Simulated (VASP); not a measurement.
# Th2TeN2 (I4/mmm) in VASP: vibrations by perturbation theory with PBEsol

Aim: the vibrations by perturbation theory of Th2TeN2 with PBEsol.

Everything below comes from runs of VASP 6.6.1. Logs are shortened: lines on timing, memory, paths and dates and some standing lists are left out, and cuts for length are marked.

### 1 The cell of the first run

It takes space group I4/mmm (No. 139, tetragonal). Conventional cell: a = 4.094 Å, b = 4.094 Å, c = 13.014 Å, α = 90.00°, β = 90.00°, γ = 90.00°. Within 3.1 Å of Th (site symmetry 4mm) lie 4 N at 2.34 Å. Te (site symmetry 4/mmm) has 10 Th at 3.59 to 4.38 Å and 8 N at 3.84 Å and 4 Te at 4.09 Å within 4.7 Å. Within 3.1 Å of N (site symmetry -4m2) lie 4 Th at 2.34 Å and 4 N at 2.89 Å.

### 2 Vibrations by perturbation theory, PBEsol

Contents of INCAR:

```
SYSTEM = Th2TeN2
PREC     = Accurate       ! precision mode
ENCUT    = 520            ! plane-wave cutoff, eV
EDIFF    = 1E-8           ! SCF threshold, eV
ISMEAR   = -1             ! smearing method
SIGMA    = 0.026          ! smearing width, eV
LREAL    = .FALSE.        ! projectors in reciprocal space
LASPH    = .TRUE.         ! aspherical terms in the spheres
NELM     = 60             ! most SCF steps
ALGO     = Normal         ! electronic algorithm
ISIF     = 2              ! what is computed and relaxed
LWAVE    = .FALSE.        ! write WAVECAR
LCHARG   = .TRUE.         ! write CHGCAR
GGA      = PS             ! functional
NBANDS   = 28             ! bands
IBRION   = 8              ! ionic algorithm
NSW      = 1              ! ionic steps
KPAR     = 4
```

Contents of KPOINTS:

```
regular mesh
0
G
  10 10 10
  0 0 0
```

Contents of POSCAR:

```
Th2TeN2
1.0
   -2.0469500000      2.0469500000      6.5070000000
    2.0469500000     -2.0469500000      6.5070000000
    2.0469500000      2.0469500000     -6.5070000000
Th Te N
2 1 2
Direct
    0.3368163338      0.3368163338      0.0000000000
    0.6631836662      0.6631836662      0.0000000000
    0.0000000000      0.0000000000      0.0000000000
    0.2500000000      0.7500000000      0.5000000000
    0.7500000000      0.2500000000      0.5000000000
```

Potentials or basis: VASP PAW PBE potentials, release 64 (Th, Te, N).

Launch:

```console
cat potpaw_PBE.64/Th/POTCAR potpaw_PBE.64/Te/POTCAR potpaw_PBE.64/N/POTCAR > POTCAR
mpirun -np 4 vasp_std > vasp.out
```

OUTCAR:

```text
SYSTEM = Th2TeN2
   PREC = Accurate
   ENCUT = 520
   EDIFF = 1E-8
   ISMEAR = -1
   LREAL = .FALSE.
   LASPH = .TRUE.
   NELM = 60
   ISIF = 2
   GGA = PS
   IBRION = 8
   NSW = 1

 ion  position               nearest neighbor table
   1  0.337  0.337  0.000-   4 2.34   5 2.34   4 2.34   5 2.34   3 3.59   3 3.59   3 3.59   3 3.59
                             2 3.67   2 3.67   2 3.67   2 3.67
   2  0.663  0.663  0.000-   4 2.34   5 2.34   4 2.34   5 2.34   3 3.59   3 3.59   3 3.59   3 3.59
                             1 3.67   1 3.67   1 3.67   1 3.67
   3  0.000  0.000  0.000-   1 3.59   2 3.59   2 3.59   2 3.59   2 3.59   1 3.59   1 3.59   1 3.59

   4  0.250  0.750  0.500-   1 2.34   2 2.34   1 2.34   2 2.34
   5  0.750  0.250  0.500-   1 2.34   2 2.34   1 2.34   2 2.34

  LATTYP: Found a body centered tetragonal cell.
 ALAT       =     4.0939000000
 C/A-ratio  =     3.1788758885

  Lattice vectors:

 A1 = (  -2.0469500000,   2.0469500000,   6.5070000000)
 A2 = (   2.0469500000,  -2.0469500000,   6.5070000000)
 A3 = (   2.0469500000,   2.0469500000,  -6.5070000000)

Analysis of symmetry for initial positions (statically):
=====================================================================
 Subroutine PRICEL returns:
 Original cell was already a primitive cell.

 Routine SETGRP: Setting up the symmetry group for a
 body centered tetragonal supercell.

 Subroutine GETGRP returns: Found 16 space group operations
 (whereof 16 operations were pure point group operations)
 out of a pool of 16 trial point group operations.

The static configuration has the point symmetry D_4h.

Analysis of symmetry for dynamics (positions and initial velocities):
=====================================================================
 Subroutine PRICEL returns:
 Original cell was already a primitive cell.

 Routine SETGRP: Setting up the symmetry group for a
 body centered tetragonal supercell.

 Subroutine GETGRP returns: Found 16 space group operations
 (whereof 16 operations were pure point group operations)
 out of a pool of 16 trial point group operations.

The dynamic configuration has the point symmetry D_4h.

 Subroutine INISYM returns: Found 16 space group operations
 (whereof 16 operations are pure point group operations),
 and found     1 'primitive' translations

----------------------------------------------------------------------------------------

                                     Primitive cell

  volume of cell :     109.0574

  direct lattice vectors                    reciprocal lattice vectors
    -2.046950000  2.046950000  6.507000000     0.000000000  0.244265859  0.076840326
     2.046950000 -2.046950000  6.507000000     0.244265859  0.000000000  0.076840326
     2.046950000  2.046950000 -6.507000000     0.244265859  0.244265859  0.000000000

  length of vectors
     7.121871777  7.121871777  7.121871777     0.256066877  0.256066877  0.345444091

  position of ions in fractional coordinates (direct lattice)
     0.336816334  0.336816334  0.000000000
     0.663183666  0.663183666  0.000000000
     0.000000000  0.000000000  0.000000000
     0.250000000  0.750000000  0.500000000
     0.750000000  0.250000000  0.500000000

  ion indices of the primitive-cell ions
   primitive index   ion index
                 1           1
                 2           2
                 3           3
                 4           4
                 5           5

[... 112 lines left out ...]

 Free energy of the ion-electron system (eV)
  ---------------------------------------------------
  ext. energy  EPLUGINS =         0.00000000
  ---------------------------------------------------
  free energy    TOTEN  =       -46.29926794 eV

  energy without entropy =      -46.29926794  energy(sigma->0) =      -46.29926794

 E-fermi :   6.7574     XC(G=0): -10.6448

 val. band max:        6.2654893041   @ k =   0.0000   0.0000   0.0000
 cond. band min:       7.8262100379   @ k =   0.0000   0.0000   0.0000
 fundamental gap:      1.5607207338
 Fermi energy:         6.7574412717

 k-point     1 :       0.0000    0.0000    0.0000
  band No.  band energies     occupation
      1     -31.9652      2.00000
      2     -31.8119      2.00000
      3     -11.5783      2.00000
      4     -10.3244      2.00000
      5     -10.3244      2.00000
      6      -9.6809      2.00000
[... 733 lines left out ...]
     27       9.9948      0.00000
     28      10.0619      0.00000

 [... further k-points ...]
[... 5 lines left out ...]
  --------------------------------------------------------------------------------------
  -------------------------------------------------------------------------------------
  Total       -1.3793713     -1.3793713     -0.9137328      0.0000000      0.0000000      0.0000000
  in kB      -20.2645278    -20.2645278    -13.4237704      0.0000000      0.0000000      0.0000000
  external PRESSURE =     -17.9842753 kB  Pullay stress =       0.0000000 kB

 VOLUME and BASIS-vectors are now :
 -----------------------------------------------------------------------------
  energy-cutoff  :      520.00
  volume of cell :      109.06
      direct lattice vectors                 reciprocal lattice vectors
    -2.046950000  2.046950000  6.507000000     0.000000000  0.244265859  0.076840326
     2.046950000 -2.046950000  6.507000000     0.244265859  0.000000000  0.076840326
     2.046950000  2.046950000 -6.507000000     0.244265859  0.244265859  0.000000000

 POSITION                                       TOTAL-FORCE (eV/Angst)
 -----------------------------------------------------------------------------------
      0.00000      0.00000      4.38333        -0.000000     -0.000000      0.043675
      0.00000      0.00000      8.63067        -0.000000     -0.000000     -0.043675
      0.00000      0.00000      0.00000         0.000000      0.000000     -0.000000
      2.04695      0.00000      3.25350         0.000000      0.000000     -0.000000
      0.00000      2.04695      3.25350         0.000000      0.000000     -0.000000
 -----------------------------------------------------------------------------------
    total drift:                               -0.000000     -0.000000      0.000000

  FREE ENERGIE OF THE ION-ELECTRON SYSTEM (eV)
  ---------------------------------------------------
  free  energy   TOTEN  =       -46.2992679380 eV

  energy  without entropy=      -46.2992679380  energy(sigma->0) =      -46.29926794

[... ionic steps 2 to 12 ...]

--------------------------------------- Ionic step       13  -------------------------------------------

------------------------ aborting loop because EDIFF is reached ----------------------------------------

[... ionic steps 14 to 14 ...]

--------------------------------------- Ionic step       15  -------------------------------------------

 Free energy of the ion-electron system (eV)
  ---------------------------------------------------
  ---------------------------------------------------
  free energy    TOTEN  =        -0.24398346 eV

  energy without entropy =       -0.24398346

------------------------ aborting loop because EDIFF is reached ----------------------------------------

 INTERNAL STRAIN TENSOR  FOR ION    4  DIRECTION 3   (eV/Angst):
 -----------------------------------------------------------------------------
     5.57780  0.00000  0.00000
     0.00000 -5.57445  0.00000
     0.00000  0.00000 -0.00418

 INTERNAL STRAIN TENSOR FOR ION    5 for displacements in x,y,z  (eV/Angst):
          X           Y           Z          XY          YZ          ZX
  --------------------------------------------------------------------------------
  x     0.00000     0.00000     0.00000     0.00000     0.00000    -1.49149
  y     0.00000     0.00000     0.00000     0.00000     1.63472     0.00000
  z    -5.57612     5.57612     0.00000     0.00000     0.00000     0.00000

 SECOND DERIVATIVES (NOT SYMMETRIZED)
 ------------------------------------
               1X          1Y          1Z          2X          2Y          2Z          3X          3Y          3Z          4X          4Y          4Z          5X          5Y          5Z
  1X    -8.857262    0.000000    0.000000    2.634573    0.000000    0.000000    0.099490    0.000000    0.000000    3.667434    0.000000    0.000000    2.455765    0.000000    0.000000
  1Y     0.000000   -8.857262    0.000000    0.000000    2.634573   -0.000000    0.000000    0.099490   -0.000000    0.000000    2.455765    0.000000    0.000000    3.667434    0.000000
  1Z     0.000000   -0.000000  -18.650593    0.000000   -0.000000    8.555024    0.000000   -0.000000   -0.228883   -0.000000   -0.000000    5.162226   -0.000000    0.000000    5.162226
  2X     2.634573    0.000000    0.000000   -8.857262    0.000000    0.000000    0.099490    0.000000    0.000000    2.455765    0.000000    0.000000    3.667434    0.000000    0.000000
  2Y     0.000000    2.634573   -0.000000    0.000000   -8.857262    0.000000    0.000000    0.099490   -0.000000    0.000000    3.667434    0.000000    0.000000    2.455765    0.000000
  2Z     0.000000   -0.000000    8.555024    0.000000   -0.000000  -18.650593    0.000000   -0.000000   -0.228883   -0.000000    0.000000    5.162226   -0.000000   -0.000000    5.162226
  3X     0.098091    0.000000    0.000000    0.098091    0.000000    0.000000   -1.438441    0.000000    0.000000    0.621130    0.000000    0.000000    0.621130    0.000000    0.000000
  3Y     0.000000    0.098091    0.000000    0.000000    0.098091    0.000000    0.000000   -1.438441    0.000000    0.000000    0.621130    0.000000    0.000000    0.621130    0.000000
  3Z     0.000000    0.000000   -0.241063    0.000000   -0.000000   -0.241063    0.000000   -0.000000   -3.546756    0.000000    0.000000    2.014441    0.000000    0.000000    2.014441
  4X     3.663446    0.000000    0.000000    2.458222    0.000000    0.000000    0.619771    0.000000    0.000000  -10.635656    0.000000    0.000000    3.894217    0.000000    0.000000
  4Y     0.000000    2.458222    0.000000    0.000000    3.663446   -0.000000    0.000000    0.619771   -0.000000    0.000000  -10.635656   -0.000000    0.000000    3.894217   -0.000000
  4Z    -0.000000   -0.000000    5.167440   -0.000000   -0.000000    5.167440    0.000000   -0.000000    1.998266    0.000000   -0.000000   -9.628736   -0.000000    0.000000   -2.704411
  5X     2.458222    0.000000    0.000000    3.663446    0.000000    0.000000    0.619771    0.000000    0.000000    3.894217    0.000000    0.000000  -10.635656    0.000000    0.000000
  5Y     0.000000    3.663446   -0.000000    0.000000    2.458222    0.000000    0.000000    0.619771   -0.000000    0.000000    3.894217   -0.000000    0.000000  -10.635656   -0.000000
  5Z    -0.000000   -0.000000    5.167440   -0.000000   -0.000000    5.167440    0.000000   -0.000000    1.998266   -0.000000    0.000000   -2.704411    0.000000   -0.000000   -9.628736

 Eigenvectors and eigenvalues of the dynamical matrix
 ----------------------------------------------------

   1 f  =   15.929319 THz   100.086864 2PiTHz  531.344892 cm-1    65.878341 meV
             X         Y         Z           dx          dy          dz
      0.000000  0.000000  4.383328    -0.006423   -0.013732    0.000000
      0.000000  0.000000  8.630672     0.006423    0.013732   -0.000000
      0.000000  0.000000  0.000000     0.000000   -0.000000   -0.000000
      2.046950  0.000000  3.253500     0.299530   -0.640353    0.000000
      0.000000  2.046950  3.253500    -0.299530    0.640353    0.000000
[... 105 lines left out ...]
  15 f/i=    0.001344 THz     0.008442 2PiTHz    0.044816 cm-1     0.005556 meV
             X         Y         Z           dx          dy          dz
      0.000000  0.000000  4.383328     0.000000   -0.000000    0.612055
      0.000000  0.000000  8.630672     0.000000   -0.000000    0.612055
      0.000000  0.000000  0.000000     0.000000   -0.000000    0.453394
      2.046950  0.000000  3.253500     0.000000   -0.000000    0.150354
      0.000000  2.046950  3.253500     0.000000   -0.000000    0.150354

--------------------------------------------------------------------------------------------------------

 ELASTIC MODULI CONTR FROM IONIC RELAXATION (kBar)
 Direction    XX          YY          ZZ          XY          YZ          ZX
 --------------------------------------------------------------------------------
 XX        -573.4769   -309.5993   -399.7862      0.0000     -0.0000     -0.0000
 YY        -309.5993   -573.4769   -399.7862      0.0000     -0.0000     -0.0000
 ZZ        -399.7862   -399.7862   -361.9823      0.0000     -0.0000     -0.0000
 XY           0.0000      0.0000      0.0000      0.0000      0.0000      0.0000
 YZ          -0.0000     -0.0000     -0.0000      0.0000   -492.1995     -0.0000
 ZX          -0.0000     -0.0000     -0.0000      0.0000     -0.0000   -506.8032
 --------------------------------------------------------------------------------
```

Wall time 1.5 h (4 MPI ranks of AMD EPYC 9R45 (Zen 5), shared host); peak memory 2.1 GiB.

What came out:

```yaml
Highest_phonon_frequency_at_Γ_LO-TO_splitting_left_out: 531 cm⁻¹
```

Phonon frequencies in cm⁻¹ (negative: imaginary):
```tsv
q point	frequencies
(0.000, 0.000, 0.000)	0 0 0 60 60 89 116 116 179 367 371 371 501 531 531
```

Caveat: the cell wasn't relaxed at this level first, which shifts response properties; the PAW data sets were made with another functional, which shifts forces and pressure a little; spin-orbit coupling is left out, which moves the levels of the heavy elements.
